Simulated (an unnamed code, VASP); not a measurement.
# Cross-check of GaN between VASP and the unnamed code

Aim: how closely do two programs agree when they are given the same cell, functional and k mesh? The structure shown is the start of the unnamed-code relaxation below; VASP solves that cell, so the two are compared at the walk's first step.

Main program and level: unnamed code; plane waves, with VASP 6.6.1 beside it; LDA.

### 1. The starting structure

It takes space group Imm2 (No. 44, orthorhombic). Conventional cell: a = 3.024 Å, b = 3.143 Å, c = 4.532 Å, α = 90.00°, β = 90.00°, γ = 90.00°. Nearest to N lie 4 Ga at 1.90 to 1.93 Å. Ga has 4 N at 1.90 to 1.93 Å nearest. Farther neighbours and most contacts between anions are not listed.

As a file:

```cif
data_structure
_symmetry_space_group_name_H-M 'Imm2'
_symmetry_Int_Tables_number 44
_cell_length_a 3.0243
_cell_length_b 3.1435
_cell_length_c 4.5319
_cell_angle_alpha 90.000
_cell_angle_beta 90.000
_cell_angle_gamma 90.000
_cell_volume 43.08
loop_
_atom_site_label
_atom_site_type_symbol
_atom_site_symmetry_multiplicity
_atom_site_Wyckoff_symbol
_atom_site_fract_x
_atom_site_fract_y
_atom_site_fract_z
_atom_site_occupancy
N1 N 2 b 0.50000 0.00000 0.74776 1
Ga1 Ga 2 a 0.50000 0.50000 0.50224 1
```

### 2. The unnamed code: relaxation, LDA

The unnamed code runs on its PAW soft_1 files.

The two programs are compared at the cell with which this relaxation starts, whose forces are those of its first step.

input.yaml reads:

```yaml
crystal:
  lattice:
    - [-0.0421282726, 2.1806266849, 2.2659593012]
    - [2.1806266849, -0.0421282726, 2.2659593012]
    - [2.1384984124, 2.1384984124, 0.0]
  atoms:
    - { symbol: "N", position: [0.2522369623, 0.2522369623, 0.2477630377] }
    - { symbol: Ga, position: [-0.0022369623, -0.0022369623, 0.0022369623] }
  conventional_axes: [[0, 0, 1], [1, -1, 0], [1, 1, -1]]
kpoints:
  mp_grid: { grid: [12, 12, 12] }
hamiltonian:
  xc: lda
  pseudopotentials: { kind: paw, paw: { folder: soft_1 }, xc_functional: pbe }
scf:
  occupations: { method: fixed }
output:
  forces: true
  stress: true
  eigenvalues: true
relax:
  adjacent_minimum: "off"
  f_tol: 0.001
  max_steps: 60
  cell: { stress_tol: 0.01, fix: [a, angles] }
```

Run with:

```bash
$ dft run input.yaml --threads 4 --pin off --max-ram 10240MiB --backend cpu --events-out ev --progress --plain --runs-dir out
```

Numbers of over 12 decimals in the logs are rounded to 6 here.

The log of the run:

```text
Engine: dft, aarch64-unknown-linux-gnu
Pseudopotentials: kind: paw
Pseudopotential: N, paw, valence charge 5, recommended cutoff 420 eV (normal), soft_1/N.paw
Pseudopotential: Ga, paw, valence charge 13, recommended cutoff 420 eV (normal), soft_1/Ga.paw
Functional definition: SPW92
  exchange = slater_x
  correlation = pw_c
Crystal: 2 atoms, lattice volume = 21.542 Å³
Basis set: ecut = 420 eV, 415 PW (Γ)
Bands: 13, of which v1, the nominal top of the filled ones, is band 9 counted from 1 (8 counted from 0)
Symmetry: 4 space group operations
Space group: Imm2 (ITA 44), of the structure as read, at distance tolerance 2.8e-5 Å
k-points: 280 of 1728 (time reversal used)
Non-local potential: N, projectors of the file, l = 0: 2, l = 1: 2, l = 2: 1
Non-local potential: Ga, projectors of the file, l = 0: 2, l = 1: 2, l = 2: 3, l = 3: 1
PAW form: soft (Blöchl's): semilocal exchange-correlation on the pseudo side does not see the compensation charge
PAW frozen core: N, regenerated for the run's functional, and the local potential with it (the file was generated under x = pbe(κ = 0.804, μ = 0.219515), c = pbe(β = 0.066725))
PAW frozen core: Ga, regenerated for the run's functional, and the local potential with it (the file was generated under x = pbe(κ = 0.804, μ = 0.219515), c = pbe(β = 0.066725))
PAW one-centre angular grid: N, 110 points (default); XC on 64 Gauss nodes
PAW one-centre angular grid: Ga, 590 points (default); XC on 64 Gauss nodes
Initial density: superposition of atomic densities (chi_scale 0.1, normalization cell, long waves kept (reshape's long-wave potential 0.00 eV rms))
Initial wavefunctions: pseudopotential atomic-orbital guess
Functional: x = slater, c = lda
SCF iter   1: F=—  HF=-4082.731333 eV  |F-HF|=—  |Δ(HF+E_count)|=         —  Δρ=1.10e-1  dr2=2.33e0  ethr=3.10e-3  ⟨swp⟩=4.0  Hψ=16265  notcnv=0  defer=355
preconditioner: auto → none  [insulator: Δε(μ)=2.840 eV  Ē_g=19.513 eV  n_scr=8 (ndim 8)  ℏωp=33.9 eV  f_vac=0.000  ε∞_Penn≈4.0]
SCF iter   2: F=—  HF=-4082.177926 eV  |F-HF|=—  |Δ(HF+E_count)|=   5.53e-1  Δρ=5.97e-2  dr2=4.67e-1  ethr=3.10e-3  ⟨swp⟩=2.2  Hψ=9071  notcnv=0  defer=77
SCF iter   3: F=—  HF=-4082.061715 eV  |F-HF|=—  |Δ(HF+E_count)|=   1.16e-1  Δρ=1.92e-2  dr2=3.87e-2  ethr=2.60e-3  ⟨swp⟩=2.0  Hψ=5165  notcnv=0  defer=556
SCF iter   4: F=—  HF=-4082.054559 eV  |F-HF|=—  |Δ(HF+E_count)|=   7.16e-3  Δρ=7.85e-3  dr2=5.72e-3  ethr=2.15e-4  ⟨swp⟩=2.0  Hψ=7137  notcnv=0  defer=560
SCF iter   5: F=—  HF=-4082.051658 eV  |F-HF|=—  |Δ(HF+E_count)|=   2.90e-3  Δρ=8.72e-4  dr2=4.52e-5  ethr=3.18e-5  ⟨swp⟩=2.0  Hψ=6666  notcnv=0  defer=560
SCF iter   6: F=—  HF=-4082.051645 eV  |F-HF|=—  |Δ(HF+E_count)|=   1.29e-5  Δρ=1.24e-4  dr2=1.49e-6  ethr=2.51e-7  ⟨swp⟩=2.0  Hψ=5353  notcnv=0  defer=34
SCF iter   7: F=-4082.051645 eV  HF=-4082.051645 eV  |F-HF|=6.67e-9  |Δ(HF+E_count)|=   1.80e-7  Δρ=1.33e-5  dr2=1.72e-8  ethr=5.56e-10  ⟨swp⟩=6.1  Hψ=18273  notcnv=0
SCF 1 converged in 7 iterations: F = -4082.051645 eV  dr2 = 1.72e-8
  greatest PAW one-centre occupation: 0.996 electrons in one spin orbital (limit 2), on the Ga atom at site 1 (counted from 0), in its partial waves of l = 2
relax step   1: F+E_penalty+E_count = -4082.05164511 eV  Δ(F+E_penalty+E_count) = +0.000e0 eV  max|allowed force component| = 1.192e-1 eV/Å  Δτ_max = 0.0000 Å  P = +5.485 GPa  Ω = 21.542 Å³  fix = [a, alpha, beta, gamma]  reactions: a +14.527 GPa  (7 SCF iters, dr2 threshold 1.00e-7 eV, accepted)
[...]
relax step   4: F+E_penalty+E_count = -4082.05245685 eV  Δ(F+E_penalty+E_count) = -1.423e-5 eV  max|allowed force component| = 3.164e-4 eV/Å  Δτ_max = 0.0008 Å  P = +4.282 GPa  Ω = 21.645 Å³  energy of the carried Pulay correction = -2.520e-4 eV  fix = [a, alpha, beta, gamma]  reactions: a +12.898 GPa  (4 SCF iters, dr2 threshold 2.18e-8 eV, accepted)
[...]
relax step   5: F+E_penalty+E_count = -4082.05246278 eV  Δ(F+E_penalty+E_count) = -5.933e-6 eV  max|allowed force component| = 7.880e-5 eV/Å  Δτ_max = 0.0001 Å  P = +4.307 GPa  Ω = 21.643 Å³  energy of the carried Pulay correction = -2.463e-4 eV  fix = [a, alpha, beta, gamma]  reactions: a +12.906 GPa  (3 SCF iters, dr2 threshold 3.98e-9 eV, accepted)
[...]
relax step   6: F+E_penalty+E_count = -4082.05271459 eV  Δ(F+E_penalty+E_count) = -2.518e-4 eV  max|allowed force component| = 2.275e-5 eV/Å  Δτ_max = 0.0000 Å  P = +4.324 GPa  Ω = 21.643 Å³  fix = [a, alpha, beta, gamma]  reactions: a +12.921 GPa  stress off target by 3.44e-2 GPa on what of the cell is left free  SCF on the basis re-selected at this cell (its energy is not comparable with the rows above)  (6 SCF iters)
[...]
relax step   7: F+E_penalty+E_count = -4082.05270972 eV  Δ(F+E_penalty+E_count) = +4.866e-6 eV  max|allowed force component| = 4.451e-6 eV/Å  Δτ_max = 0.0000 Å  P = +4.302 GPa  Ω = 21.645 Å³  energy of the carried Pulay correction = -5.101e-6 eV  fix = [a, alpha, beta, gamma]  reactions: a +12.904 GPa  (3 SCF iters, dr2 threshold 2.95e-9 eV, accepted)
[...]
relax step   8: F+E_penalty+E_count = -4082.05271892 eV  Δ(F+E_penalty+E_count) = -9.194e-6 eV  max|allowed force component| = 1.162e-6 eV/Å  Δτ_max = 0.0000 Å  P = +4.302 GPa  Ω = 21.645 Å³  fix = [a, alpha, beta, gamma]  reactions: a +12.904 GPa  stress off target by 1.39e-3 GPa on what of the cell is left free  SCF on the basis re-selected at this cell (its energy is not comparable with the rows above)  (5 SCF iters)
basis re-selected at this cell: Δ(F+E_penalty+E_count) = -9.194e-6 eV, ΔP = +0.000 GPa vs the last step (what re-selecting the basis moved, of the pressure what is left beyond the Pulay correction that the steps carried, after the strain that the cell walked since its last selection, with what the two solves' SCF thresholds leave and, on support functions, any second-order correction that the steps lacked; it is no m [...]
SCF converged after 5 iterations
Free energy (F): -4082.052719 eV
Harris-Foulkes:  -4082.052719 eV  (|F-HF|=4.55e-13)
Internal energy: -4082.052719 eV  (E = F + TS)
E sigma→0 (E₀):  -4082.052719 eV
Fermi energy:    10.373788 eV
--- Per-component energies (eV) ---
  E_band       = 0.478426
  E_kinetic    = 242.663758
  E_local      = -1372.616281  (includes V_loc(G=0)·N_el)
  E_nonlocal   = -51.696267
  E_hartree    = 876.968190
  E_xc         = -122.162674
  E_vxc        = -131.844114  (∫ρ·V_xc dr)
  E_paw        = -2039.409628  (= ΣΔE_a)
  E_vpaw       = -439.965659  (= ΣTr[D̂ρ^β])
  E_aug_tail   = 0.000593  (compensation charges beyond the density's cutoff)
  E_ewald      = -1617.608936
  E_core_change = 1.808525  (= ΣΔE_core)
  E_smearing   = -0.000000  (= −TS)
  E_closure    = 0.000000  (closes the sum)
  Σ components = -4082.052719   (vs F -4082.052719, Δ=0.00e0)
--- Forces (eV/Å), atoms counted from 1 ---
  atom   1  N      0.00000000     0.00000000     0.00000111
  atom   2  Ga     0.00000000     0.00000000    -0.00000121
  max |Σ_I F_I| component: 9.67e-8 eV/Å
--- Stress (GPa, compression-positive) ---
        6.452204       6.451664       0.000000
        6.451664       6.452204       0.000000
        0.000000       0.000000       0.001390
  P = ⅓ Tr σ = 4.3019 GPa (43.019 kbar)
--- Band table (eV; the first three rows and the last of 280) ---
  k-point 0: bands = [... 5 lower, -3.1427, 9.9789, 10.0763, 10.3738, 12.2054, 20.1270, 20.7462, 21.0828]
  k-point 1: bands = [... 5 lower, -3.1458, 9.4093, 9.9988, 10.0575, 12.8063, 20.2914, 20.5028, 20.9726]
  k-point 2: bands = [... 5 lower, -3.1489, 7.9648, 9.7838, 9.7985, 13.7020, 19.7083, 20.6690, 21.0740]
  k-point 279: bands = [... 5 lower, -1.4550, 3.3626, 7.1658, 7.7583, 13.5696, 17.5251, 21.6157, 24.4647]
--- Relaxed structure (6 steps of the walk, 6 accepted, 2 SCFs on fresh bases) ---
  F+E_penalty+E_count = -4082.05271892 eV   max|allowed force component| = 1.162e-6 eV/Å   (the final SCF, on the basis selected at the relaxed cell)
  cell:  # Å, volume = 21.6449 Å³
    - [-0.041456, 2.179954, 2.278183]
    - [2.179954, -0.041456, 2.278183]
    - [2.1384984124, 2.1384984124, 4.7187383561685307e-11]
  atoms:
    - { symbol: N, position: [0.253025, 0.253025, 0.246975] }
    - { symbol: Ga, position: [-0.00302506, -0.00302506, 0.00302506] }
```

Wall time 18 s (4 threads of Arm Neoverse V1, shared host); peak memory 0.41 GiB.

### 3. VASP: single point, LDA, start cell, pair 1

The same cell, functional (in two slightly different forms) and mesh now go to VASP, with its own data sets.

Lines of VASP's logs that name or quote its potential files are left out.

INCAR reads:

```
SYSTEM = GaN
PREC = Accurate
ENCUT = 520
EDIFF = 1E-06
NELM = 120
ISMEAR = 0
SIGMA = 0.01
LREAL = .FALSE.
ALGO = Normal
GGA = CA
NBANDS = 15
LORBIT = 11
LWAVE = .FALSE.
LCHARG = .FALSE.
ISIF = 2
LASPH = .TRUE.
GGA_COMPAT = .FALSE.
EFERMI = MIDGAP
KPAR = 2
```

POSCAR reads:

```
GaN
1.0
   -0.0421280000      2.1806270000      2.2659590000
    2.1806270000     -0.0421280000      2.2659590000
    2.1384980000      2.1384980000      0.0000000000
N Ga
1 1
Direct
    0.2522369116      0.2522369116      0.2477629704
    0.9977629781      0.9977629781      0.0022370230
```

KPOINTS reads:

```
Automatic mesh
0
Gamma
12 12 12
0 0 0
```

Potentials, in the order of the species: N and Ga_d (LDA family, release 64).

Run with:

```bash
$ mpirun -np 2 vasp_std
```

The log of the run:

```text
[banner, memory and clock lines left out]
running    2 mpi-ranks, on    1 nodes
 distrk:  each k-point on    1 cores,    2 groups
 distr:  one band on    1 cores,    1 groups

 POSCAR found type information on POSCAR N Ga
 POSCAR found :  2 types and       2 ions
 LDA part: xc-table for (Slater(with rela. corr.)+CA(PZ))
 , standard interpolation
 POSCAR, INCAR and KPOINTS ok, starting setup
 FFT: planning ... GRIDC
 FFT: planning ... GRID_SOFT
 FFT: planning ... GRID
 WAVECAR not read
 entering main loop
       N       E                     dE             d eps       ncg     rms          rms(c)
DAV:   1     0.799679740738E+02    0.79968E+02   -0.95158E+03  9428   0.218E+03
DAV:   2    -0.105494329102E+02   -0.90517E+02   -0.84521E+02  9793   0.337E+02
DAV:   3    -0.159801033294E+02   -0.54307E+01   -0.54098E+01  9373   0.717E+01
DAV:   4    -0.160381824817E+02   -0.58079E-01   -0.58071E-01 10674   0.778E+00
DAV:   5    -0.160389315702E+02   -0.74909E-03   -0.74908E-03  9814   0.831E-01    0.773E+00
DAV:   6    -0.139583914940E+02    0.20805E+01   -0.52139E+00 12621   0.451E+01    0.268E+00
DAV:   7    -0.139316690707E+02    0.26722E-01   -0.27503E-01  9660   0.626E+00    0.171E+00
DAV:   8    -0.139062496594E+02    0.25419E-01   -0.64844E-02 10213   0.301E+00    0.659E-01
DAV:   9    -0.139032523999E+02    0.29973E-02   -0.12725E-02 11641   0.262E+00    0.179E-01
DAV:  10    -0.139032368795E+02    0.15520E-04   -0.16328E-03 10404   0.616E-01    0.628E-02
DAV:  11    -0.139031832472E+02    0.53632E-04   -0.19564E-04 12789   0.248E-01    0.502E-03
DAV:  12    -0.139031850267E+02   -0.17795E-05   -0.15794E-05  9492   0.451E-02    0.489E-03
DAV:  13    -0.139031850177E+02    0.89944E-08   -0.34715E-07  6076   0.133E-02
   1 F= -.13903185E+02 E0= -.13903185E+02  d E =0.000000E+00
```

From OUTCAR (step 3):

```text
ion  position               nearest neighbor table
   1  0.252  0.252  0.248-   2 1.90   2 1.90   2 1.93   2 1.93
   2  0.998  0.998  0.002-   1 1.90   1 1.90   1 1.93   1 1.93

  LATTYP: Found a body centered orthorhombic cell.
 ALAT       =     3.0242928747
 B/A-ratio  =     1.0394000836
 C/A-ratio  =     1.4985050019

 Subroutine GETGRP returns: Found  4 space group operations
 (whereof  4 operations were pure point group operations)

The static configuration has the point symmetry C_2v.

 Found    280 irreducible k-points:

   k-points           NKPTS =    280   k-points in BZ     NKDIM =    280   number of bands    NBANDS=     15

   dimension x,y,z NGX =    24 NGY =   24 NGZ =   24
   dimension x,y,z NGXF=    48 NGYF=   48 NGZF=   48

   ENCUT  =  520.0 eV  38.22 Ry    6.18 a.u.   5.85  5.85  5.62*2*pi/ulx,y,z

   NELECT =      18.0000    total number of electrons

 k-points in reciprocal lattice and weights: Automatic mesh
   0.00000000  0.00000000  0.00000000       0.001
   0.08333333  0.00000000  0.00000000       0.002
   0.16666667 -0.00000000  0.00000000       0.002
   0.25000000 -0.00000000  0.00000000       0.002
   0.33333333 -0.00000000  0.00000000       0.002
   0.41666667  0.00000000  0.00000000       0.002
   0.50000000 -0.00000000  0.00000000       0.001
   0.08333333  0.08333333  0.00000000       0.001
   0.16666667  0.08333333  0.00000000       0.002
[...]
0.25000000  0.25000000  0.50000000       0.001
  -0.25000000  0.25000000  0.50000000       0.001

 average (electrostatic) potential at core
       1 -61.3483       2 -64.0777

 E-fermi :   6.8799

 k-point     1 :       0.0000    0.0000    0.0000
  band No.  band energies     occupation
    ...
      5      -7.5309      2.00000
      6      -7.5230      2.00000
      7       5.5790      2.00000
      8       5.6578      2.00000
      9       5.9319      2.00000
     10       7.8278      0.00000
     11      15.7034      0.00000
     12      16.3311      0.00000
     13      16.6941      0.00000
     14      23.5903      0.00000
    ...

 k-point     2 :       0.0833    0.0000    0.0000
  band No.  band energies     occupation
    ...
      5      -7.5310      2.00000
      6      -7.5243      2.00000
      7       4.8133      2.00000
      8       5.5224      2.00000
      9       5.8598      2.00000
     10       8.4547      0.00000
     11      15.4717      0.00000
     12      16.3626      0.00000
     13      16.8185      0.00000
     14      23.0077      0.00000
    ...

 k-point     3 :       0.1667   -0.0000    0.0000
  band No.  band energies     occupation
    ...
      5      -7.5283      2.00000
      6      -7.5256      2.00000
      7       3.2904      2.00000
      8       5.3017      2.00000
      9       5.6712      2.00000
     10       9.4150      0.00000
     11      14.9115      0.00000
     12      16.5555      0.00000
     13      17.0822      0.00000
     14      22.2149      0.00000
    ...

  Total        1.1503068      1.1503068      0.4201120      0.9785321      0.0000001      0.0000001
  in kB       85.5542869     85.5542869     31.2459138     72.7785093      0.0000069      0.0000069
  external PRESSURE =      67.4514959 kB  Pullay stress =       0.0000000 kB

  energy-cutoff  :      520.00
  volume of cell :       21.54
      direct lattice vectors                 reciprocal lattice vectors
    -0.042128000  2.180627000  2.265959000    -0.224946069  0.224946069  0.220657126
     2.180627000 -0.042128000  2.265959000     0.224946069 -0.224946069  0.220657126
     2.138498000  2.138498000  0.000000000     0.233808963  0.233808963 -0.220657229

 POSITION                                       TOTAL-FORCE (eV/Angst)
 -----------------------------------------------------------------------------------
      1.06925      1.06925      1.14312         0.000000      0.000000      0.130876
      2.13850      2.13850      4.52178        -0.000000     -0.000000     -0.130876
 -----------------------------------------------------------------------------------
    total drift:                                0.000144      0.000144     -0.000001

  FREE ENERGIE OF THE ION-ELECTRON SYSTEM (eV)
  ---------------------------------------------------
  free  energy   TOTEN  =       -13.9031850177 eV

  energy  without entropy=      -13.9031850177  energy(sigma->0) =      -13.90318502

 total charge
# of ion       s       p       d       tot
------------------------------------------
    1        1.209   2.533   0.000   3.742
    2        0.810   0.984  10.215  12.009
--------------------------------------------------
tot          2.020   3.517  10.215  15.751

[... 3 further parts left out ...]
```

The run ends at a pressure of 6.75 GPa, with forces up to 0.13 eV/Å.

### 4. Comparison

Known differences besides the potentials themselves: the two LDA forms differ slightly; fixed occupations in the unnamed code, narrow Gaussian smearing in VASP; the cutoff is 420 eV in the unnamed code and 520 eV in VASP; VASP's log shows a relativistic correction to its local exchange, the unnamed code's none. Total energies have different zeros and are not compared.

Forces (eV/Å; atoms numbered as in POSCAR):

```csv
atom,"unnamed code x, y, z","VASP x, y, z"
N1,"0.000, 0.000, 0.119","0.000, 0.000, 0.131"
Ga2,"0.000, 0.000, -0.119","0.000, 0.000, -0.131"
```

The forces differ by 6.8 meV/Å r.m.s., which is 9.0 % of the r.m.s. force of 0.076 eV/Å (both taken over all components).

### 5. The unnamed code: relaxation, LDA

The two programs are compared at the cell with which this relaxation starts, whose forces are those of its first step. The cell compared in this pair holds 21.78 Å³, against 21.54 Å³ for the pair before.

The structure compared here is the start of the unnamed-code relaxation; VASP solves that cell, so the two are compared at the walk's first step.

input.yaml, the sections that differ from step 2:

```yaml
crystal:
  lattice:
    - [-0.0214020972, 2.2044525598, 2.2406614796]
    - [2.2044525598, -0.0214020972, 2.2406614796]
    - [2.1830504626, 2.1830504626, 0.0]
  atoms:
    - { symbol: "N", position: [0.2507232009, 0.2507232009, 0.2492767991] }
    - { symbol: Ga, position: [-0.0007232009, -0.0007232009, 0.0007232009] }
  conventional_axes: [[0, 0, 1], [1, -1, 0], [1, 1, -1]]
# kpoints, hamiltonian, scf, output, relax: as in step 2
```

Run with:

```bash
$ dft run input.yaml --threads 4 --pin off --max-ram 10240MiB --backend cpu --events-out ev --progress --plain --runs-dir out
```

The log of the run:

```text
[...]
Crystal: 2 atoms, lattice volume = 21.775 Å³
Basis set: ecut = 420 eV, 411 PW (Γ)
Bands: 13, of which v1, the nominal top of the filled ones, is band 9 counted from 1 (8 counted from 0)
Symmetry: 4 space group operations
[...]
k-points: 280 of 1728 (time reversal used)
[...]
k-point 279: bands = [... 5 lower, -1.5325, 3.4008, 7.0545, 7.3379, 13.3288, 16.9760, 21.5735, 24.1911]
--- Relaxed structure (6 steps of the walk, 6 accepted, 2 SCFs on fresh bases) ---
[...]
cell:  # Å, volume = 21.8838 Å³
    - [-0.020591, 2.203642, 2.253450]
    - [2.203642, -0.020591, 2.253450]
    - [2.1830504626, 2.1830504626, 0.0]
  atoms:
    - { symbol: N, position: [0.251469, 0.251469, 0.248531] }
    - { symbol: Ga, position: [-0.00146899, -0.00146899, 0.00146899] }
[key lines of the parts left out:]
SCF converged after 5 iterations
Free energy (F): -4082.079326 eV
Fermi energy:    10.073848 eV
P = ⅓ Tr σ = 2.0628 GPa (20.628 kbar)
```

Wall time 19 s (4 threads of Arm Neoverse V1, shared host); peak memory 0.41 GiB.

(Part 1 of 2 ends here.)

[Lines on the potential files, build, host, timing and source positions are cut from VASP's logs without a mark.]

[Logs are printed without paths, hosts, clocks, repeated set-up lines and the standing remarks that a program may print on its own settings, such as how far it seeks lower states.]

[Hosts, paths, dates, database ids (printed as entryN), source tags and the programs' standing remarks are cut or masked in the printed files.]

[VASP runs that did not converge can be left out without a line of their own.]
